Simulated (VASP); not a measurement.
InCu2:

```
In Cu
1.0
     4.29430    0.00000    0.00000
    -2.14715    3.71897    0.00000
     0.00000    0.00000    5.23280
In Cu
2 4
Cartesian
  0.0000 2.4793 3.9246
  2.1472 1.2397 1.3082
  0.0000 2.4793 1.3082
  2.1472 1.2397 3.9246
  0.0000 0.0000 0.0000
  0.0000 0.0000 2.6164
```

```yaml
Program: VASP 6.6.1
Task: relaxation of cell and atoms
Functional: PBE
Potentials_or_basis: VASP PAW PBE potentials, release 64 (In_d, Cu)
Cutoff: 600 eV
k_mesh: 6 × 6 × 4
Occupations: gaussian, width 0.1 eV
Spin: no spin polarisation
```

At the start: pressure 14.5 GPa; volume 13.93 Å³/atom.

Question: Where does the relaxation end?

Answer: Over 6 steps the energy falls by 68.8 meV/atom and the volume is 15.61 Å³/atom (+12.1 %); space group P6_3/mmc (No. 194, to 0.05 Å).

Step by step:
```csv
step,energy change (eV),largest force (eV/Å),pressure (GPa),volume (Å³)
1,0.0000,0.0000,14.50,83.57
2,-0.3042,0.0000,-5.24,99.75
3,-0.4075,0.0000,0.03,93.59
4,-0.4075,0.0000,-0.37,93.79
5,-0.4118,0.0000,-0.30,93.74
6,-0.4129,0.0000,-0.11,93.67
```

Final structure:
```xyz
6
Lattice="4.5001 0.0000 0.0000 -2.2501 3.8972 0.0000 0.0000 0.0000 5.3413" Properties=species:S:1:pos:R:3 pbc="T T T"
In    0.0000    2.5981    4.0060
In    2.2501    1.2991    1.3353
Cu    0.0000    2.5981    1.3353
Cu    2.2501    1.2991    4.0060
Cu    4.5001    0.0000    0.0000
Cu    4.5001    0.0000    2.6706
```

Caveat: the volume moved by +12 % from the deposited cell, more than functionals usually miss.

Timing: the PBE cell relaxation behind this (6 atoms in its input) needed 6.6 min of wall time on one MPI rank of Intel Xeon Platinum 8488C (Sapphire Rapids). Launch command: `mpirun -np 1 vasp_std > vasp.out`. The host was shared, so the time is rough.
